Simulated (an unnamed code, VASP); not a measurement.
## Al2O3 (amorphous Al2O3): VASP beside the unnamed code

Aim: how closely do two programs agree when they are given the same cell, functional and k mesh? Of the first pair: The structure shown is the start of the unnamed-code relaxation below; VASP solves that cell, so the two are compared at the walk's first step.

Program: the unnamed code. Level of theory: plane waves, with VASP 6.6.1 beside it; revPBE. Results are calculated unless marked as measured.

## 1. The starting structure

The cell holds 155 atoms: 62 Al and 93 O. Its edges and angles: a = 11.854 Å, b = 11.666 Å, c = 11.765 Å, α = 91.0°, β = 90.5°, γ = 89.2°. As first built, before any earlier steps moved the atoms or strained the cell (in the runner's words): 155 atoms (62 Al, 93 O) placed at random at 3 g/cm^3, melted at 5000 K for 10 ps at fixed volume with the Morse and Coulomb pair potential with partial charges (Pedone, Malavasi, Menziani, Cormack and Segre, J. Phys. Chem. B 110, 11780 (2006)). Quenched from 5000 K to 300 K at 20 K/ps and fixed volume, held 5 ps, then minimised at fixed cell.

## 2. The unnamed code: relaxation, revPBE

The unnamed code runs on its default PAW (the set named soft_2) files.

The two programs are compared at the cell with which this relaxation starts, whose forces are those of its first step.

File input.yaml:

```yaml
crystal:
  lattice:
    - [11.85362, 0.08082, -0.05269]
    - [0.08082, 11.66533, -0.10201]
    - [-0.05269, -0.10201, 11.76469]
  atoms:
    - { symbol: Al, position: [0.59463, 0.04543, 0.40154] }
    - { symbol: Al, position: [0.36982, 0.99441, 0.24455] }
    - { symbol: Al, position: [0.98504, 0.89032, 0.69717] }
    - { symbol: Al, position: [0.05079, 0.66628, 0.56601] }
    - { symbol: Al, position: [0.35177, 0.23589, 0.17186] }
    - { symbol: Al, position: [0.28283, 0.59802, 0.30267] }
    - { symbol: Al, position: [0.24738, 0.89686, 0.69384] }
    - { symbol: Al, position: [0.10273, 0.60376, 0.09581] }
    - { symbol: Al, position: [0.56794, 0.29343, 0.16577] }
    - { symbol: Al, position: [0.78072, 0.87542, 0.3528] }
    - { symbol: Al, position: [0.46328, 0.6747, 0.96205] }
    - { symbol: Al, position: [0.00594, 0.93444, 0.33497] }
    - { symbol: Al, position: [0.83692, 0.12029, 0.75258] }
    - { symbol: Al, position: [0.21845, 0.85594, 0.33733] }
    - { symbol: Al, position: [0.8081, 0.48252, 0.84897] }
    - { symbol: Al, position: [0.22372, 0.64285, 0.70738] }
    - { symbol: Al, position: [0.98925, 0.6828, 0.32459] }
    - { symbol: Al, position: [0.22775, 0.10632, 0.38887] }
    - { symbol: Al, position: [0.29041, 0.44849, 0.4889] }
    - { symbol: Al, position: [0.86208, 0.52499, 0.19491] }
    - { symbol: Al, position: [0.92853, 0.05383, 0.10239] }
    - { symbol: Al, position: [0.63639, 0.1732, 0.58762] }
    - { symbol: Al, position: [0.69269, 0.97469, 0.9429] }
    - { symbol: Al, position: [0.4847, 0.58947, 0.71759] }
    - { symbol: Al, position: [0.10282, 0.11727, 0.73695] }
    - { symbol: Al, position: [0.73981, 0.36384, 0.62711] }
    - { symbol: Al, position: [0.58088, 0.82411, 0.52973] }
    - { symbol: Al, position: [0.08067, 0.53399, 0.8798] }
    - { symbol: Al, position: [0.89022, 0.71264, 0.8769] }
    - { symbol: Al, position: [0.40737, 0.48343, 0.11635] }
[... 119 atom lines left out ...]
    - { symbol: O, position: [0.2615, 0.88408, 0.20153] }
    - { symbol: O, position: [0.19535, 0.12429, 0.84961] }
    - { symbol: O, position: [0.28012, 0.34431, 0.91166] }
    - { symbol: O, position: [0.14797, 0.24201, 0.41221] }
    - { symbol: O, position: [0.98369, 0.82378, 0.8331] }
    - { symbol: O, position: [0.28711, 0.85484, 0.55965] }
kpoints:
  mp_grid: { grid: [1, 1, 1] }
hamiltonian:
  xc: revpbe
scf:
  occupations: { method: gaussian, width: 0.05 }
output:
  forces: true
  eigenvalues: true
  stress: true
relax:
  f_tol: 0.05
  max_steps: 70
```

Launch:

```sh
dft run input.yaml --threads 4 --pin off --max-ram 8192MiB --backend cpu --events-out ev --progress --plain --runs-dir out
```

Numbers of over 12 decimals in the logs are rounded to 6 here.

Output:

```text
Warning: output.stress: scf.convergence.dr2_threshold = 1e-7 eV (the SCF's general default) is looser than the 1.08e-8 eV advised for a printed stress (1e-10 eV for each atom of the cell: 155, of which 108 are counted). What an SCF threshold leaves in a stress goes as its square root, and in the free energy as the threshold itself, and one threshold admits the most on a small cell: [figures from the program's tests c [...]
Engine: dft, x86_64-unknown-linux-gnu
Pseudopotentials: kind: paw
Pseudopotential: Al, paw, valence charge 3, recommended cutoff 420 eV (normal), Al.paw
Pseudopotential: O, paw, valence charge 6, recommended cutoff 420 eV (normal), O.paw
Functional definition: revPBE
  parameter kappa = 1.245
  parameter beta = 0.066725
  exchange = pbe_x(kappa = kappa, mu = beta*pi^2/3)
  correlation = pbe_c(beta = beta)
Crystal: 155 atoms, lattice volume = 1626.547 Å³
Basis set: ecut = 420 eV, 31777 PW (Γ), exchange–correlation on 160×160×160 points (8 copies of the dense FFT grid, shifted against one another)
Bands: 527, of which v1, the nominal top of the filled ones, is band 372 counted from 1 (371 counted from 0)
Symmetry: 1 space group operations
Space group: P1 (ITA 1), of the structure as read, at distance tolerance 1.2e-4 Å
k-points: 1
Non-local potential: Al, projectors of the file, l = 0: 2, l = 1: 2, l = 2: 1
Non-local potential: O, projectors of the file, l = 0: 2, l = 1: 2, l = 2: 1
PAW form: soft (Blöchl's): semilocal exchange-correlation on the pseudo side does not see the compensation charge
PAW frozen core: Al, regenerated for the run's functional, and the local potential with it (the file was generated under x = pbe(κ = 0.804, μ = 0.219515), c = pbe(β = 0.066725))
PAW frozen core: O, regenerated for the run's functional, and the local potential with it (the file was generated under x = pbe(κ = 0.804, μ = 0.219515), c = pbe(β = 0.066725))
PAW one-centre angular grid: Al, 110 points (default); XC on 64 Gauss nodes
PAW one-centre angular grid: O, 110 points (default); XC on 64 Gauss nodes
Initial density: superposition of atomic densities (neutral atoms: chi_scale 0, normalization atom), corrected by the library's trained network
Initial wavefunctions: pseudopotential atomic-orbital guess
Functional: x = revpbe(κ = 1.245, μ = 0.219515), c = pbe(β = 0.066725)
SCF iter   1: F=—  HF=-86544.534957 eV  |F-HF|=—  |Δ(HF+E_count)|=         —  Δρ=4.32e-3  dr2=4.07e-1  ethr=1.77e-3  ⟨swp⟩=6.0  Hψ=2379  notcnv=0  defer=69
preconditioner: auto → Resta (q_TF=auto, 2.395 Å⁻¹)  ε∞=3.3  [insulator: Δε(μ)=4.147 eV  Ē_g=16.436 eV  σ=0.050 eV  W_gap=1.00  n_scr=382 (ndim 8)  ℏωp=25.1 eV  f_vac=0.037  D(μ)=0.00/eV (n_scr^D=0)  ε∞_Penn≈3.3]
SCF iter   2: F=—  HF=-86544.460460 eV  |F-HF|=—  |Δ(HF+E_count)|=   7.45e-2  Δρ=2.04e-3  dr2=6.37e-2  ethr=5.47e-5  ⟨swp⟩=2.0  Hψ=825  notcnv=0  defer=148
SCF iter   3: F=—  HF=-86544.462155 eV  |F-HF|=—  |Δ(HF+E_count)|=   1.69e-3  Δρ=8.23e-4  dr2=1.78e-2  ethr=8.56e-6  ⟨swp⟩=3.0  Hψ=663  notcnv=0  defer=148
SCF iter   4: F=—  HF=-86544.464779 eV  |F-HF|=—  |Δ(HF+E_count)|=   2.62e-3  Δρ=2.51e-4  dr2=1.05e-3  ethr=2.39e-6  ⟨swp⟩=2.0  Hψ=663  notcnv=0  defer=148
SCF iter   5: F=—  HF=-86544.465449 eV  |F-HF|=—  |Δ(HF+E_count)|=   6.70e-4  Δρ=1.80e-4  dr2=4.20e-4  ethr=1.41e-7  ⟨swp⟩=2.0  Hψ=816  notcnv=0  defer=148
SCF iter   6: F=-86544.465565 eV  HF=-86544.465534 eV  |F-HF|=3.12e-5  |Δ(HF+E_count)|=   8.44e-5  Δρ=2.91e-5  dr2=1.82e-5  ethr=8.40e-9  ⟨swp⟩=14.0  Hψ=3291  notcnv=0
SCF 1 converged in 6 iterations: F = -86544.465565 eV  dr2 = 1.82e-5
  greatest PAW one-centre occupation: 0.869 electrons in one spin orbital (limit 2), on the O atom at site 109 (counted from 0), in its partial waves of l = 0
relax step   1: F+E_penalty+E_count = -86544.46556488 eV  Δ(F+E_penalty+E_count) = +0.000e0 eV  max|allowed force component| = 1.022e0 eV/Å  Δτ_max = 0.0000 Å  (6 SCF iters, dr2 threshold 6.25e-5 eV, accepted)
[...]
- { symbol: Al, position: [0.614967, 0.511442, 0.026617] }
    - { symbol: Al, position: [0.032581, 0.269231, 0.501823] }
    - { symbol: Al, position: [0.122191, 0.359693, 0.321105] }
    - { symbol: Al, position: [0.155788, 0.081853, 0.974852] }
    - { symbol: Al, position: [0.645627, 0.789061, 0.799959] }
    - { symbol: Al, position: [0.477916, 0.315199, 0.412600] }
    - { symbol: Al, position: [0.788944, 0.253365, 0.182354] }
    - { symbol: Al, position: [0.703030, 0.247926, 0.925628] }
    - { symbol: Al, position: [0.281207, 0.874165, 0.070714] }
    - { symbol: Al, position: [0.905177, 0.470131, 0.455653] }
    - { symbol: Al, position: [0.286712, 0.260142, 0.603752] }
    - { symbol: Al, position: [0.968616, 0.299694, 0.868386] }
    - { symbol: Al, position: [0.859105, 0.058888, 0.538699] }
    - { symbol: Al, position: [0.854331, 0.830012, 0.142828] }
    - { symbol: O, position: [0.552242, 0.423184, 0.122272] }
    - { symbol: O, position: [0.977490, 0.143519, 0.556504] }
    - { symbol: O, position: [0.173092, 0.927450, 0.972403] }
    - { symbol: O, position: [0.366473, 0.251882, 0.731373] }
    - { symbol: O, position: [0.211277, 0.475609, 0.357524] }
    - { symbol: O, position: [0.448362, 0.300484, 0.268226] }
    - { symbol: O, position: [0.605753, 0.941795, 0.817695] }
    - { symbol: O, position: [0.379528, 0.962210, 0.692145] }
    - { symbol: O, position: [0.120816, 0.307409, 0.183909] }
    - { symbol: O, position: [0.897593, 0.155959, 0.204565] }
    - { symbol: O, position: [0.068775, 0.588055, 0.696676] }
    - { symbol: O, position: [0.467110, 0.206765, 0.081298] }
    - { symbol: O, position: [0.302545, 0.380291, 0.128688] }
    - { symbol: O, position: [0.860173, 0.989379, 0.678097] }
    - { symbol: O, position: [0.421252, 0.530158, 0.975927] }
    - { symbol: O, position: [0.378715, 0.984800, 0.083741] }
    - { symbol: O, position: [0.305396, 0.738172, 0.366212] }
    - { symbol: O, position: [0.451373, 0.458640, 0.758220] }
    - { symbol: O, position: [0.344024, 0.973046, 0.385974] }
    - { symbol: O, position: [0.137051, 0.254463, 0.639839] }
    - { symbol: O, position: [0.927945, 0.561903, 0.892643] }
    - { symbol: O, position: [0.789627, 0.486914, 0.699514] }
    - { symbol: O, position: [0.084983, 0.690416, 0.965929] }
    - { symbol: O, position: [0.706149, 0.809261, 0.168672] }
[...]
- { symbol: O, position: [0.603339, 0.00170008, 0.052662] }
    - { symbol: O, position: [0.294692, 0.129870, 0.256274] }
    - { symbol: O, position: [0.245601, 0.891988, 0.212004] }
    - { symbol: O, position: [0.183592, 0.122302, 0.829705] }
    - { symbol: O, position: [0.275515, 0.345715, 0.906216] }
    - { symbol: O, position: [0.159451, 0.247053, 0.416573] }
    - { symbol: O, position: [0.979209, 0.834828, 0.836591] }
    - { symbol: O, position: [0.275330, 0.861632, 0.541681] }
```

Wall time 2.3 min (4 threads of AMD EPYC 9R45 (Zen 5), shared host); peak memory 2.5 GiB.

In the SCF lines HF is the Harris–Foulkes energy and dr2 the Hartree energy of the density residual, in eV; the loop may stop once dr2 is under the threshold and the program's other checks hold. Hψ counts applications of the Hamiltonian.

## 3. VASP: single point, revPBE, start cell, pair 1

The same cell, functional, mesh and smearing now go to VASP, with its own data sets.

Lines of VASP's logs that name or quote its potential files are left out.

File INCAR:

```
SYSTEM = Al2O3
PREC = Accurate
ENCUT = 520
EDIFF = 1E-06
NELM = 120
ISMEAR = 0
SIGMA = 0.05
LREAL = Auto
ALGO = Normal
GGA = RE
NBANDS = 480
LORBIT = 11
LWAVE = .FALSE.
LCHARG = .FALSE.
ISIF = 2
LASPH = .TRUE.
GGA_COMPAT = .FALSE.
EFERMI = MIDGAP
```

File POSCAR:

```
Al2O3
1.0
   11.8536200000      0.0808200000     -0.0526900000
    0.0808200000     11.6653300000     -0.1020100000
   -0.0526900000     -0.1020100000     11.7646900000
Al O
62 93
Direct
    0.5946272141      0.0454340410      0.4015376210
    0.3698209273      0.9944131342      0.2445475358
    0.9850390146      0.8903226706      0.6971729405
    0.0507924718      0.6662763700      0.5660109283
    0.3517736343      0.2358871332      0.1718615449
    0.2828263041      0.5980214222      0.3026689427
    0.2473821611      0.8968614936      0.6938409263
    0.1027325316      0.6037609716      0.0958123532
    0.5679378832      0.2934258756      0.1657720705
    0.7807182273      0.8754223921      0.3527961962
    0.4632813643      0.6746998553      0.9620513951
    0.0059414706      0.9344433677      0.3349714803
    0.8369199903      0.1202907070      0.7525798104
    0.2184477653      0.8559429050      0.3373335590
    0.8081020688      0.4825232462      0.8489727391
    0.2237220685      0.6428517889      0.7073764992
    0.9892521297      0.6827976451      0.3245878882
    0.2277529397      0.1063203297      0.3888709383
    0.2904102742      0.4484915292      0.4888996088
    0.8620775778      0.5249924217      0.1949118374
    0.9285302563      0.0538262728      0.1023924198
    0.6363932699      0.1731978515      0.5876227486
    0.6926919209      0.9746918320      0.9429000043
    0.4847016604      0.5894670936      0.7175939586
    0.1028168848      0.1172677101      0.7369492864
    0.7398109009      0.3638371421      0.6271134780
    0.5808779860      0.8241079241      0.5297269805
    0.0806673476      0.5339865464      0.8798040858
    0.8902182058      0.7126421223      0.8769038725
    0.4073742585      0.4834277732      0.1163463735
[... 119 atom lines left out ...]
    0.2615038376      0.8840833102      0.2015322100
    0.1953513560      0.1242896849      0.8496077545
    0.2801176666      0.3443073789      0.9116587174
    0.1479683144      0.2420069044      0.4122066603
    0.9836925790      0.8237814541      0.8331001249
    0.2871105973      0.8548395804      0.5596518092
```

File KPOINTS:

```
Automatic mesh
0
Gamma
1 1 1
0 0 0
```

PAW data sets: Al and O (PBE family, release 64).

Launch:

```sh
export OMP_NUM_THREADS=3
mpirun -np 1 vasp_gam
```

Output:

```text
[banner, memory and clock lines left out]
running    1 mpi-ranks, on    1 nodes
[...]
Offloading initialized ...    1 GPUs detected
[...]
|                                                                             |
|               ----> ADVICE to this user running VASP <----                  |
|                                                                             |
|     You enforced a specific xc type in the INCAR file but a different       |
|     [... a line on the potential file left out ...]
|     I HOPE YOU KNOW WHAT YOU ARE DOING!                                     |
|                                                                             |

 LDA part: xc-table for (Slater+PW92), standard interpolation
 POSCAR, INCAR and KPOINTS ok, starting setup
[...]
entering main loop
       N       E                     dE             d eps       ncg     rms          rms(c)
DAV:   1     0.655300096798E+04    0.65530E+04   -0.44174E+05   976   0.154E+03
DAV:   2    -0.699971480233E+03   -0.72530E+04   -0.70232E+04  1168   0.372E+02
DAV:   3    -0.124660666403E+04   -0.54664E+03   -0.54302E+03  1136   0.107E+02
DAV:   4    -0.125605882187E+04   -0.94522E+01   -0.94188E+01  1128   0.155E+01
[...]
DAV:  17    -0.108364948597E+04    0.40107E-05   -0.68368E-05  1104   0.172E-02    0.181E-02
DAV:  18    -0.108364948179E+04    0.41862E-05   -0.12407E-05  1120   0.871E-03    0.106E-02
DAV:  19    -0.108364948177E+04    0.19365E-07   -0.65445E-06  1048   0.454E-03
   1 F= -.10836495E+04 E0= -.10836495E+04  d E =0.000000E+00
```

From OUTCAR (step 3):

```text
  FREE ENERGIE OF THE ION-ELECTRON SYSTEM (eV)
  ---------------------------------------------------
  free  energy   TOTEN  =     -1083.6494817678 eV

  energy  without entropy=    -1083.6494817678  energy(sigma->0) =    -1083.64948177
```

The run ends at a pressure of 21.05 GPa, with forces up to 1.2 eV/Å.

## 4. Side by side

Known differences besides the potentials themselves: the cutoff is 420 eV in the unnamed code and 520 eV in VASP (PREC = Accurate, projectors in real space); the unnamed code makes its cores anew for this functional, VASP keeps those of its PBE data sets. Total energies have different zeros and are not compared.

Forces on 10 of the 155 atoms, those with the largest forces and the largest differences (eV/Å; atoms numbered as in POSCAR):

```
atom         unnamed x, y, z            VASP x, y, z
Al37   0.174, -0.486, -0.140   0.160, -0.527, -0.131
Al49   -0.299, -0.468, 0.389   -0.325, -0.456, 0.417
Al51     0.576, 0.056, 0.018     0.613, 0.049, 0.002
 O73    -0.680, 0.513, 0.837    -0.673, 0.518, 0.826
 O86    -0.649, 0.001, 0.973    -0.673, 0.015, 0.984
 O94   -0.352, 0.442, -0.961   -0.379, 0.453, -0.979
 O99    -0.981, 0.624, 0.048    -0.965, 0.643, 0.040
O100    0.596, 1.022, -0.335    0.574, 1.024, -0.339
O133  -0.817, -0.464, -0.734  -0.826, -0.453, -0.732
O147   -0.710, 0.722, -0.587   -0.715, 0.715, -0.569
```

The forces differ by 11 meV/Å r.m.s., which is 3.1 % of the r.m.s. force of 0.362 eV/Å (both taken over all components).

## 5. The unnamed code: relaxation, revPBE

This run makes the geometry at which the two programs are then compared.

The structure compared here is the end of the unnamed-code relaxation.

This is the run of step 2 again, met here at its other cell.

## 6. VASP: single point, revPBE, relaxed atoms in a fixed cell, pair 2

The same cell, functional, mesh and smearing now go to VASP, with its own data sets.

Changes to INCAR since step 3:

```diff
@@ -2,3 +2,3 @@
 PREC = Accurate
-ENCUT = 520
+ENCUT = 600
 EDIFF = 1E-06
```

File POSCAR:

```
Al2O3
1.0
   11.8536200000      0.0808200000     -0.0526900000
    0.0808200000     11.6653300000     -0.1020100000
   -0.0526900000     -0.1020100000     11.7646900000
Al O
62 93
Direct
    0.6023000000      0.0598600000      0.3920100000
    0.3796900000      0.9869400000      0.2403200000
    0.9747700000      0.8865200000      0.6931100000
    0.0485200000      0.6628000000      0.5568900000
    0.3419400000      0.2339300000      0.1647400000
    0.2796800000      0.6060700000      0.3023800000
    0.2388900000      0.9036500000      0.6816800000
    0.0923700000      0.6076500000      0.0933800000
    0.5657900000      0.2775700000      0.1700100000
    0.7941400000      0.8831700000      0.3588300000
    0.4490300000      0.6824800000      0.9589600000
    0.0187300000      0.9286900000      0.3553500000
    0.8305400000      0.1148000000      0.7613900000
    0.2277500000      0.8675500000      0.3631400000
    0.8020300000      0.4929400000      0.8478200000
    0.2245400000      0.6352700000      0.6997800000
    0.0247600000      0.6714100000      0.3066200000
    0.2389500000      0.1126200000      0.3939200000
    0.2819700000      0.4715000000      0.4944800000
    0.8551500000      0.5012500000      0.1742100000
    0.9273800000      0.0322800000      0.1232200000
    0.6334800000      0.1806500000      0.5843900000
    0.7039900000      0.9656900000      0.9483300000
    0.4926200000      0.5958600000      0.7127500000
    0.0837200000      0.1285600000      0.7038800000
    0.7468800000      0.3636300000      0.6287800000
    0.5949000000      0.8311600000      0.5272800000
    0.0832500000      0.5406700000      0.8760700000
    0.8976700000      0.7144100000      0.8870800000
    0.4105800000      0.4742200000      0.1188600000
[... 119 atom lines left out ...]
    0.2456000000      0.8919900000      0.2120000000
    0.1835900000      0.1223000000      0.8297000000
    0.2755100000      0.3457100000      0.9062200000
    0.1594500000      0.2470500000      0.4165700000
    0.9792100000      0.8348300000      0.8365900000
    0.2753300000      0.8616300000      0.5416800000
```

KPOINTS is that of step 3.

Output:

```text
[banner, memory and clock lines left out]
running    1 mpi-ranks, on    1 nodes
[...]
Offloading initialized ...    1 GPUs detected
[...]
[... a notice as in an earlier step ...]

 LDA part: xc-table for (Slater+PW92), standard interpolation
 POSCAR, INCAR and KPOINTS ok, starting setup
[...]
entering main loop
       N       E                     dE             d eps       ncg     rms          rms(c)
DAV:   1     0.698893191000E+04    0.69889E+04   -0.47766E+05   968   0.173E+03
DAV:   2    -0.633952270461E+03   -0.76229E+04   -0.73453E+04  1184   0.387E+02
DAV:   3    -0.123845060298E+04   -0.60450E+03   -0.60025E+03  1120   0.113E+02
DAV:   4    -0.124949475633E+04   -0.11044E+02   -0.11001E+02  1144   0.168E+01
[...]
DAV:  18    -0.108855156559E+04    0.24347E-05   -0.74673E-05  1128   0.183E-02    0.112E-02
DAV:  19    -0.108855156422E+04    0.13669E-05   -0.12392E-05  1128   0.808E-03    0.549E-03
DAV:  20    -0.108855156504E+04   -0.81835E-06   -0.49112E-06  1032   0.500E-03
   1 F= -.10885516E+04 E0= -.10885516E+04  d E =0.000000E+00
```

From OUTCAR (step 6):

```text
  FREE ENERGIE OF THE ION-ELECTRON SYSTEM (eV)
  ---------------------------------------------------
  free  energy   TOTEN  =     -1088.5515650385 eV

  energy  without entropy=    -1088.5515650385  energy(sigma->0) =    -1088.55156504
```

The run ends at a pressure of 10.89 GPa, with forces up to 0.054 eV/Å.

## 7. Differences

What differs besides the data sets and the points named for the pairs above, as far as they apply: the cutoff is 420 eV in the unnamed code and 600 eV in VASP (PREC = Accurate, projectors in real space). Total energies have different zeros and are not compared.

Compared:

```
              quantity  unnamed  VASP  difference
        pressure (GPa)   11.58  10.89       +0.68
gap on the k mesh (eV)   3.871  3.860      +0.010
```

The largest component of a force difference here is 30 meV/Å. A gap on the mesh is an upper bound, since the band edges may lie between its points.

## 8. Summary of results

```yaml
r_m_s_force_difference_single_point_revpbe_start_cell_pair_1: 3.1 % of the r.m.s. force
difference_in_gap_on_the_k_mesh_single_point_revpbe_relaxed_atoms_in_a_fixed_cell_pair_2: 0.010 eV
r_m_s_force_difference_single_point_revpbe_relaxed_atoms_in_a_fixed_cell_pair_2: 10 meV/Å
difference_in_pressure_single_point_revpbe_relaxed_atoms_in_a_fixed_cell_pair_2: 0.68 GPa
```

What this shows: The r.m.s. force difference is 3.1 % of the r.m.s. force (single point, revPBE, start cell, pair 1), at about the 3 % picked in this series as the mark of a large difference. How closely two codes agree says nothing of how well the functional describes the real material.

[Lines on the potential files, build, host, timing and source positions are cut from VASP's logs without a mark.]

[Logs are printed without paths, hosts, clocks, repeated set-up lines and the standing remarks that a program may print on its own settings, such as how far it seeks lower states.]

[Hosts, paths, dates, database ids (printed as entryN), source tags and the programs' standing remarks are cut or masked in the printed files.]

[VASP runs that did not converge can be left out without a line of their own.]
